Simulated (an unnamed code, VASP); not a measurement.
# AlN in two plane-wave programs, part 2 of 2

Wanted: the spread between two codes on one cell, functional and k mesh. The cell is taken from a series of runs on this material, whose earlier steps may have relaxed, scaled, displaced or heated it; both programs get it as it stands.

VASP 6.6.1 and the unnamed code.

So far: The starting structure; VASP: dielectric response, PBE.

### 3. The unnamed code: dielectric response, PBE

Level of this step: the unnamed code beside VASP: Kohn-Sham DFT, plane waves, PBE (unnamed code).

The unnamed code runs on its default PAW (the set named soft_2) files.

The same cell, functional and mesh now go to the unnamed code, which takes its cutoff from its data sets.

input.yaml

```yaml
crystal:
  lattice:
    - [0.0, 1.978, 1.978]
    - [1.978, 0.0, 1.978]
    - [1.978, 1.978, 0.0]
  atoms:
    - { symbol: Al, position: [0.0, 0.0, 0.0] }
    - { symbol: "N", position: [0.5, 0.5, 0.5] }
kpoints:
  mp_grid: { grid: [10, 10, 10] }
scf:
  occupations: { method: fixed }
hamiltonian:
  xc: pbe
  pseudopotentials: { kind: paw }
dielectric: {}
```

Started as:

```console
$ dft run input.yaml --threads 2 --pin off --max-ram 5120MiB --backend cpu --events-out ev --progress --plain --runs-dir out
```

Numbers of over 12 decimals in the logs are rounded to 6 here.

The log of the run:

```text
Engine: dft, x86_64-unknown-linux-gnu
Pseudopotentials: kind: paw
Pseudopotential: Al, paw, valence charge 3, recommended cutoff 420 eV (normal), Al.paw
Pseudopotential: N, paw, valence charge 5, recommended cutoff 420 eV (normal), N.paw
Functional definition: PBE
  parameter kappa = 0.804
  parameter beta = 0.066725
  exchange = pbe_x(kappa = kappa, mu = beta*pi^2/3)
  correlation = pbe_c(beta = beta)
Crystal: 2 atoms, lattice volume = 15.478 Å³
Basis set: ecut = 420 eV, 307 PW (Γ), exchange–correlation on 40×40×40 points (8 copies of the dense FFT grid, shifted against one another)
Bands: 8, of which v1, the nominal top of the filled ones, is band 4 counted from 1 (3 counted from 0)
Symmetry: 48 space group operations
k-points: 102 of 1000 (irreducible under 8 space group operations, time reversal used)
Non-local potential: Al, projectors of the file, l = 0: 2, l = 1: 2, l = 2: 1
Non-local potential: N, projectors of the file, l = 0: 2, l = 1: 2, l = 2: 1
PAW form: soft (Blöchl's): semilocal exchange-correlation on the pseudo side does not see the compensation charge
PAW one-centre angular grid: Al, 110 points (default); XC on 64 Gauss nodes
PAW one-centre angular grid: N, 110 points (default); XC on 64 Gauss nodes
Initial density: superposition of atomic densities (neutral atoms: chi_scale 0, normalization atom), corrected by the library's trained network
Initial wavefunctions: pseudopotential atomic-orbital guess
Functional: x = pbe(κ = 0.804, μ = 0.219515), c = pbe(β = 0.066725)
SCF iter   1: F=—  HF=-923.813753 eV  |F-HF|=—  |Δ(HF+E_count)|=         —  Δρ=2.03e-3  dr2=4.46e-4  ethr=1.77e-3  ⟨swp⟩=4.2  Hψ=4912  notcnv=0  defer=179
preconditioner: auto → none  [insulator: Δε(μ)=5.149 eV  Ē_g=17.641 eV  n_scr=0 (ndim 8)  ℏωp=26.7 eV  f_vac=0.000  ε∞_Penn≈3.3]
SCF iter   2: F=—  HF=-923.813729 eV  |F-HF|=—  |Δ(HF+E_count)|=   2.40e-5  Δρ=9.52e-4  dr2=4.86e-5  ethr=5.58e-6  ⟨swp⟩=2.8  Hψ=2229  notcnv=0  defer=198
SCF iter   3: F=—  HF=-923.813767 eV  |F-HF|=—  |Δ(HF+E_count)|=   3.73e-5  Δρ=4.13e-4  dr2=6.90e-6  ethr=6.07e-7  ⟨swp⟩=2.1  Hψ=1121  notcnv=0  defer=125
SCF iter   4: F=—  HF=-923.813783 eV  |F-HF|=—  |Δ(HF+E_count)|=   1.68e-5  Δρ=1.61e-4  dr2=1.03e-6  ethr=8.62e-8  ⟨swp⟩=2.0  Hψ=1224  notcnv=0  defer=73
SCF iter   5: F=—  HF=-923.813786 eV  |F-HF|=—  |Δ(HF+E_count)|=   2.46e-6  Δρ=3.18e-5  dr2=4.03e-8  ethr=1.28e-8  ⟨swp⟩=2.3  Hψ=1247  notcnv=0  defer=53
SCF iter   6: F=—  HF=-923.813786 eV  |F-HF|=—  |Δ(HF+E_count)|=   9.94e-8  Δρ=3.37e-6  dr2=4.57e-10  ethr=5.04e-10  ⟨swp⟩=2.7  Hψ=1323  notcnv=0  defer=53
SCF iter   7: F=-923.813786 eV  HF=-923.813786 eV  |F-HF|=1.59e-12  |Δ(HF+E_count)|=  8.96e-10  Δρ=1.41e-7  dr2=8.57e-13  ethr=1.25e-12  ⟨swp⟩=3.8  Hψ=3302  notcnv=0
SCF 1 converged in 7 iterations: F = -923.813786 eV  dr2 = 8.57e-13
  greatest PAW one-centre occupation: 0.789 electrons in one spin orbital (limit 2), on the N atom at site 1 (counted from 0), in its partial waves of l = 0
NSCF: frozen V_eff on 2 k-points
DFPT response loops at Γ: preconditioner auto → none (the input reference at scf.mixing.eps_inf says where Resta's filter doesn't serve); β = 0.50; Broyden in place of MSR1
── the response to a field inside a basis, on 10×10×10 k-points: an SCF that follows is theirs, and a resumed run solves both again ──
Bands: 5, of which v1, the nominal top of the filled ones, is band 4 counted from 1 (3 counted from 0)
k-points: 110 of 1000 (irreducible under 12 space group operations)
Initial density: handed on by an earlier stage of this run
Initial wavefunctions: pseudopotential atomic-orbital guess (no wavefunctions were taken with the density)
Eigensolver: Dense (110 Hₖ)
SCF iter   1: F=—  HF=-923.816167 eV  |F-HF|=—  |Δ(HF+E_count)|=         —  Δρ=4.95e-4  dr2=4.84e-6  ethr=1.00e-1
preconditioner: auto → none  [insulator: Δε(μ)=5.336 eV  Ē_g=14.378 eV  n_scr=0 (ndim 8)  ℏωp=26.7 eV  f_vac=0.000  ε∞_Penn≈4.4]
SCF iter   2: F=—  HF=-923.816176 eV  |F-HF|=—  |Δ(HF+E_count)|=   8.73e-6  Δρ=2.40e-4  dr2=1.22e-6  ethr=6.05e-8
SCF iter   3: F=—  HF=-923.816179 eV  |F-HF|=—  |Δ(HF+E_count)|=   3.35e-6  Δρ=7.04e-5  dr2=3.16e-7  ethr=1.52e-8
SCF iter   4: F=-923.816179 eV  HF=-923.816179 eV  |F-HF|=2.51e-9  |Δ(HF+E_count)|=   8.27e-8  Δρ=7.24e-6  dr2=2.18e-9  ethr=3.95e-9
SCF 1 converged in 4 iterations: F = -923.816179 eV  dr2 = 2.18e-9
  greatest PAW one-centre occupation: 0.788 electrons in one spin orbital (limit 2), on the N atom at site 1 (counted from 0), in its partial waves of l = 0
DFPT response loops at Γ: mixed as the last ones told, above
SCF converged after 7 iterations
Free energy (F): -923.813786 eV
Harris-Foulkes:  -923.813786 eV  (|F-HF|=1.59e-12)
Internal energy: -923.813786 eV  (E = F + TS)
E sigma→0 (E₀):  -923.813786 eV
Fermi energy:    12.191725 eV
--- Per-component energies (eV) ---
  E_band       = 44.562202
  E_kinetic    = 166.498527
  E_local      = -162.766040  (includes V_loc(G=0)·N_el)
  E_nonlocal   = 54.842953
  E_hartree    = 60.335504
  E_xc         = -104.190896
  E_vxc        = -111.209096  (∫ρ·V_xc dr)
  E_paw        = -595.327889  (= ΣΔE_a)
  E_vpaw       = -23.475255  (= ΣTr[D̂ρ^β])
  E_aug_tail   = 0.000098  (compensation charges beyond the density's cutoff)
  E_ewald      = -343.206044
  E_smearing   = -0.000000  (= −TS)
  E_closure    = -0.000000  (closes the sum)
  Σ components = -923.813786   (vs F -923.813786, Δ=0.00e0)
--- Band table (eV; the first three rows and the last of 102) ---
  k-point 0: bands = ["-5.9526", "12.1917", "12.1917", "12.1917", "18.8288", "24.5080", "24.5080", "24.5080"]
  k-point 1: bands = ["-5.7349", "11.1649", "12.0527", "12.0527", "19.4103", "23.6374", "24.8445", "24.8445"]
  k-point 2: bands = ["-5.1000", "8.9414", "11.7184", "11.7184", "19.8451", "23.3789", "25.2018", "25.2018"]
  k-point 101: bands = ["-1.2058", "5.5147", "6.8485", "8.2051", "20.5021", "21.6788", "24.6662", "25.8880"]
--- Dielectric response (ions clamped): 3 representative field directions + reference, inside a basis on a mesh of 1000 k-points (Σ response iterations 15) ---
  ε∞ (high-frequency dielectric tensor):
        4.932356    -0.000000     0.000000
       -0.000000     4.932356    -0.000000
        0.000000    -0.000000     4.932356
  Born effective charges Z* (e; rows j = field, columns β = displacement):
    site 0:
         2.92077   -0.00000    0.00000
        -0.00000    2.92077   -0.00000
         0.00000    0.00000    2.92077
    site 1:
        -2.92077    0.00000   -0.00000
         0.00000   -2.92077    0.00000
        -0.00000   -0.00000   -2.92077
  Z* charge neutrality: 1.322e-4 e pre-enforcement
  solved inside a basis spanned on kpoints, on 10×10×10 k-points, its susceptibility summed on 14×14×14: ε∞ is read to err by 1.3e-2, Z* by 9.5e-3 e (field_mesh: kpoints solves on kpoints); Z* is corrected for what the basis lacks
```

Wall time 3.9 s (2 threads of AMD EPYC 9R45 (Zen 5), shared host).

Reading the cycles: dr2 is the Hartree energy of the density residual (eV), the measure of convergence; HF is the Harris–Foulkes estimate of the energy, which meets the free energy F at convergence.

### 4. Side by side

Known differences besides the potentials themselves: fixed occupations in the unnamed code, narrow Gaussian smearing in VASP; VASP's response is taken on the typed mesh, the unnamed code refines its own for the field response alone; the cutoff is 420 eV in the unnamed code and 520 eV in VASP. Total energies have different zeros and are not compared.

Compared:

```csv
quantity,unnamed code,VASP,difference
ε∞ xx,4.93,4.93,+0.05 %
ε∞ yy,4.93,4.93,+0.05 %
ε∞ zz,4.93,4.93,+0.05 %
```

### 5. Results

* difference in ε∞ xx (dielectric response, PBE): 0.051 %

In words: The difference in ε∞ xx is 0.051 % (dielectric response, PBE), within the 5 % picked in this series as the mark of a large difference. Such differences can come from data sets, numerical settings and the points named under the comparisons, not from the functional's error against experiment.

[Lines on the potential files, build, host, timing and source positions are cut from VASP's logs without a mark.]

[Logs are printed without paths, hosts, clocks, repeated set-up lines and the standing remarks that a program may print on its own settings, such as how far it seeks lower states.]

[Hosts, paths, dates, database ids (printed as entryN), source tags and the programs' standing remarks are cut or masked in the printed files.]

[VASP runs that did not converge can be left out without a line of their own.]
